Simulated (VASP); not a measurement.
# La3Zn (Pm-3m) in VASP: notebook, part 2 of 2

VASP 6.6.1. Earlier steps stand in the parts before.

**3. Single point, PBEsol**

Input file INCAR:

```
PREC     = Accurate       # precision mode
ENCUT    = 500            # plane-wave cutoff, eV
EDIFF    = 1E-6           # SCF threshold, eV
ISMEAR   = -1             # smearing method
SIGMA    = 0.1            # smearing width, eV
LREAL    = F              # projectors in reciprocal space
LASPH    = T              # aspherical terms in the spheres
NELM     = 200            # most SCF steps
ALGO     = Normal         # electronic algorithm
ISIF     = 2              # what is computed and relaxed
LWAVE    = F              # write WAVECAR
LCHARG   = F              # write CHGCAR
GGA      = PS             # functional
NBANDS   = 30             # bands
GGA_COMPAT= F            
LMAXMIX  = 6              # l up to which the mixer works
```

Input file KPOINTS:

```
regular mesh
0
Gamma
  3 3 3
```

Input file POSCAR:

```
La3Zn
1.0
    4.9636630000      0.0000000000      0.0000000000
    0.0000000000      4.9636630000      0.0000000000
    0.0000000000      0.0000000000      4.9636630000
La Zn
3 1
Direct
    0.0000000000      0.5000000000      0.5000000000
    0.5000000000      0.0000000000      0.5000000000
    0.5000000000      0.5000000000      0.0000000000
    0.0000000000      0.0000000000      0.0000000000
```

Potentials or basis: VASP PAW PBE potentials, release 64 (La, Zn).

Command:

```console
cat potpaw_PBE.64/La/POTCAR potpaw_PBE.64/Zn/POTCAR > POTCAR
mpirun -np 1 vasp_std > vasp.out
```

OUTCAR:

```text
PREC = Accurate
   ENCUT = 500
   EDIFF = 1E-6
   ISMEAR = -1
   LREAL = F
   LASPH = T
   NELM = 200
   ISIF = 2
   GGA = PS

 ion  position               nearest neighbor table
   1  0.000  0.500  0.500-   2 3.51   3 3.51   3 3.51   2 3.51   2 3.51   3 3.51   3 3.51   2 3.51

   2  0.500  0.000  0.500-   1 3.51   3 3.51   3 3.51   1 3.51   3 3.51   3 3.51   1 3.51   1 3.51

   3  0.500  0.500  0.000-   1 3.51   2 3.51   1 3.51   2 3.51   2 3.51   2 3.51   1 3.51   1 3.51

[... 309 lines left out ...]
  Direction    XX          YY          ZZ          XY          YZ          ZX
  --------------------------------------------------------------------------------------
  -------------------------------------------------------------------------------------
  Total       -1.7899005     -1.7899005     -1.7899005      0.0000000     -0.0000000      0.0000000
  in kB      -23.4494477    -23.4494477    -23.4494477      0.0000000     -0.0000000      0.0000000
  external PRESSURE =     -23.4494477 kB  Pullay stress =       0.0000000 kB

 VOLUME and BASIS-vectors are now :
 -----------------------------------------------------------------------------
  energy-cutoff  :      500.00
  volume of cell :      122.29
      direct lattice vectors                 reciprocal lattice vectors
     4.963663000  0.000000000  0.000000000     0.201464120  0.000000000  0.000000000
     0.000000000  4.963663000  0.000000000     0.000000000  0.201464120  0.000000000
     0.000000000  0.000000000  4.963663000     0.000000000  0.000000000  0.201464120

 POSITION                                       TOTAL-FORCE (eV/Angst)
 -----------------------------------------------------------------------------------
      0.00000      2.48183      2.48183         0.000000      0.000000      0.000000
      2.48183      0.00000      2.48183         0.000000      0.000000      0.000000
      2.48183      2.48183      0.00000         0.000000      0.000000      0.000000
      0.00000      0.00000      0.00000         0.000000      0.000000      0.000000
 -----------------------------------------------------------------------------------
    total drift:                                0.000000      0.000000      0.000000

  FREE ENERGIE OF THE ION-ELECTRON SYSTEM (eV)
  ---------------------------------------------------
  free  energy   TOTEN  =       -17.9854893882 eV

  energy  without entropy=      -17.8543420782  energy(sigma->0) =      -17.91991573
```

OSZICAR:

```text
N       E                     dE             d eps       ncg     rms          rms(c)
DAV:   1     0.506087948987E+03    0.50609E+03   -0.15875E+04   240   0.210E+03
DAV:   2     0.971858004851E+02   -0.40890E+03   -0.39721E+03   384   0.394E+02
DAV:   3    -0.497136563192E+01   -0.10216E+03   -0.99999E+02   376   0.229E+02
DAV:   4    -0.168745484755E+02   -0.11903E+02   -0.11349E+02   456   0.803E+01
DAV:   5    -0.186253332492E+02   -0.17508E+01   -0.16712E+01   480   0.304E+01    0.580E+00
DAV:   6    -0.180023786676E+02    0.62295E+00   -0.75910E+00   384   0.237E+01    0.335E+00
DAV:   7    -0.179913923454E+02    0.10986E-01   -0.12021E+00   408   0.106E+01    0.138E+00
DAV:   8    -0.179871951473E+02    0.41972E-02   -0.11984E-01   456   0.221E+00    0.569E-01
DAV:   9    -0.179851297846E+02    0.20654E-02   -0.15108E-02   472   0.925E-01    0.141E-01
DAV:  10    -0.179853170757E+02   -0.18729E-03   -0.27033E-03   432   0.374E-01    0.605E-02
DAV:  11    -0.179854437867E+02   -0.12671E-03   -0.75899E-04   472   0.188E-01    0.269E-02
DAV:  12    -0.179854890274E+02   -0.45241E-04   -0.40757E-04   408   0.132E-01    0.139E-02
DAV:  13    -0.179854845468E+02    0.44806E-05   -0.81594E-05   424   0.831E-02    0.130E-02
DAV:  14    -0.179854895859E+02   -0.50390E-05   -0.31416E-05   384   0.372E-02    0.319E-03
DAV:  15    -0.179854893882E+02    0.19762E-06   -0.39125E-06   320   0.185E-02
   1 F= -.17985489E+02 E0= -.17919916E+02  d E =-.131147E+00
```

stdout:

```text
POSCAR found type information on POSCAR LaZn
 POSCAR found :  2 types and       4 ions
 scaLAPACK will be used
 -----------------------------------------------------------------------------
|                                                                             |
|                                                                             |
|     You enforced a specific xc type in the INCAR file but a different       |
|     I HOPE YOU KNOW WHAT YOU ARE DOING!                                     |
|                                                                             |
 -----------------------------------------------------------------------------

 LDA part: xc-table for (Slater+PW92), standard interpolation
 POSCAR, INCAR and KPOINTS ok, starting setup
 FFT: planning ... GRIDC
 FFT: planning ... GRID_SOFT
 FFT: planning ... GRID
 WAVECAR not read
 entering main loop
```

Run time: 21 s. Hardware: 1 thread of Intel Xeon Platinum 8559C (Emerald Rapids), shared host; peak memory 0.2 GiB.

What came out:

| Quantity | Value |
| --- | --- |
| Free energy | -17.9855 eV |
| Pressure | -2.3 GPa |
| Band gap on the k mesh | zero (an odd number of electrons rules out a gap without spin polarisation) |

Caveat: the k points lie up to 0.42 Å⁻¹ apart, too coarse for converged energies and pressures of a metal; the PAW data sets were made with another functional, which shifts forces and pressure a little; spin-orbit coupling is left out, which moves the levels of the heavy elements.

**4. Single point, PBEsol**

Input file INCAR:

```
PREC = Accurate
ENCUT = 500
EDIFF = 1E-6
ISMEAR = -1
SIGMA = 0.1
LREAL = False
LASPH = True
NELM = 200
ALGO = Normal
ISIF = 2
LWAVE = False
LCHARG = True
GGA = PS
LELF = True
LVHAR = True
NBANDS = 30
GGA_COMPAT = False
LMAXMIX = 6
```

Input file KPOINTS:

```
regular mesh
0
Gamma
  4 4 4
```

POSCAR is that of step 3.

Command:

```console
cat potpaw_PBE.64/La/POTCAR potpaw_PBE.64/Zn/POTCAR > POTCAR
mpirun -np 1 vasp_std > vasp.out
```

Wall time 35 s (1 thread of Intel Xeon Platinum 8559C (Emerald Rapids), shared host); peak memory 0.22 GiB.

Results (log left out):

```
Free energy            : -17.9393 eV
Pressure               : -2.4 GPa
Band gap on the k mesh : zero (an odd number of electrons rules out a gap without spin polarisation)
```

Levels at points of the mesh, in eV from the Fermi level:
| k point | band 18 | band 19 | band 20 | band 21 | band 22 | band 23 | band 24 | band 25 | band 26 | band 27 |
| --- | --- | --- | --- | --- | --- | --- | --- | --- | --- | --- |
| (0.00, 0.00, 0.00) | -4.94 | -2.77 | -0.89 | -0.89 | -0.89 | -0.81 | -0.81 | 1.34 | 1.34 | 1.34 |
| (0.50, 0.00, 0.00) | -3.62 | -2.14 | -1.25 | -0.61 | -0.30 | -0.30 | 0.78 | 1.16 | 1.20 | 1.33 |
| (0.50, 0.50, 0.00) | -3.43 | -1.03 | -0.84 | -0.84 | 0.01 | 0.01 | 0.31 | 0.80 | 1.15 | 1.15 |
| (0.50, 0.50, 0.50) | -4.41 | -1.07 | -1.07 | -1.07 | 0.96 | 0.96 | 0.96 | 1.33 | 1.47 | 1.47 |

Caveat: the PAW data sets were made with another functional, which shifts forces and pressure a little; spin-orbit coupling is left out, which moves the levels of the heavy elements.

**5. Single point, PBEsol**

Input file INCAR:

```
SYSTEM = La3Zn
ALGO     = Normal         ! electronic algorithm
EDIFF    = 1E-6           ! SCF threshold, eV
ENCUT    = 500            ! plane-wave cutoff, eV
GGA      = PS             ! functional
GGA_COMPAT= .False.      
ISIF     = 2              ! what is computed and relaxed
ISMEAR   = -1             ! smearing method
LASPH    = .True.         ! aspherical terms in the spheres
LCHARG   = .False.        ! write CHGCAR
LMAXMIX  = 6              ! l up to which the mixer works
LREAL    = .False.        ! projectors in reciprocal space
LWAVE    = .False.        ! write WAVECAR
NBANDS   = 30             ! bands
NELM     = 200            ! most SCF steps
PREC     = Accurate       ! precision mode
SIGMA    = 0.1            ! smearing width, eV
```

Input file KPOINTS:

```
k-points
0
Gamma
  5 5 5
  0 0 0
```

POSCAR is that of step 4.

Command:

```console
cat potpaw_PBE.64/La/POTCAR potpaw_PBE.64/Zn/POTCAR > POTCAR
mpirun -np 1 vasp_std > vasp.out
```

It took 34 s on 1 thread of Intel Xeon Platinum 8559C (Emerald Rapids), shared host; peak memory 0.22 GiB.

It converged, with:

- Free energy: -17.9050 eV
- Pressure: -2.4 GPa
- Band gap on the k mesh: zero (an odd number of electrons rules out a gap without spin polarisation)

Levels at points of the mesh, in eV from the Fermi level:
```tsv
k point	band 20	band 21	band 22	band 23	band 24	band 25	band 26	band 27
(0.00, 0.00, 0.00)	-0.89	-0.89	-0.89	-0.82	-0.82	1.34	1.34	1.34
```

Caveat: the PAW data sets were made with another functional, which shifts forces and pressure a little; spin-orbit coupling is left out, which moves the levels of the heavy elements.

**6. Single point, PBEsol**

Input file INCAR:

```
ALGO = Normal
EDIFF = 1E-6
ENCUT = 500
GGA = PS
GGA_COMPAT = False
ISIF = 2
ISMEAR = -1
LASPH = True
LCHARG = False
LMAXMIX = 6
LREAL = False
LWAVE = False
NBANDS = 30
NELM = 200
PREC = Accurate
SIGMA = 0.1
```

Input file KPOINTS:

```
k-points
0
Gamma
  6 6 6
```

POSCAR is that of step 5.

Potentials or basis: VASP PAW PBE potentials, release 64 (La, Zn).

Command:

```console
cat potpaw_PBE.64/La/POTCAR potpaw_PBE.64/Zn/POTCAR > POTCAR
mpirun -np 1 vasp_std > vasp.out
```

Run time: 55 s. Hardware: 1 thread of Intel Xeon Platinum 8559C (Emerald Rapids), shared host; peak memory 0.24 GiB.

Results (log left out):

```yaml
Free_energy: -17.8951 eV
Pressure: -2.3 GPa
Band_gap_on_the_k_mesh: zero (an odd number of electrons rules out a gap without spin polarisation)
```

Levels at points of the mesh, in eV from the Fermi level:
| k point | band 19 | band 20 | band 21 | band 22 | band 23 | band 24 | band 25 | band 26 |
| --- | --- | --- | --- | --- | --- | --- | --- | --- |
| (0.00, 0.00, 0.00) | -2.72 | -0.86 | -0.86 | -0.86 | -0.79 | -0.79 | 1.37 | 1.37 |
| (0.50, 0.00, 0.00) | -2.11 | -1.20 | -0.58 | -0.27 | -0.27 | 0.79 | 1.19 | 1.23 |
| (0.50, 0.50, 0.00) | -1.00 | -0.81 | -0.81 | 0.04 | 0.04 | 0.36 | 0.83 | 1.18 |
| (0.50, 0.50, 0.50) | -1.04 | -1.04 | -1.04 | 0.99 | 0.99 | 0.99 | 1.36 | 1.49 |

Caveat: the PAW data sets were made with another functional, which shifts forces and pressure a little; spin-orbit coupling is left out, which moves the levels of the heavy elements.

**7. Summary**

```csv
k mesh,gap on the mesh (eV),pressure (GPa)
2 × 2 × 2,none,-3.2
3 × 3 × 3,none,-2.3
4 × 4 × 4,none,-2.4
5 × 5 × 5,none,-2.4
6 × 6 × 6,none,-2.3
```

Alike in all rows: task single point; level PBEsol; potentials or basis VASP PAW PBE potentials, release 64 (La, Zn); no spin polarisation; cell as given; cutoff (eV) 500; smearing fermi-dirac 0.1 eV.

Caveats: some runs use coarse meshes; the PAW data sets were made with another functional, which shifts forces and pressure a little; spin-orbit coupling is left out, which moves the levels of the heavy elements.

Total energies depend on the potentials used, so only differences within one code and one set of settings carry meaning.
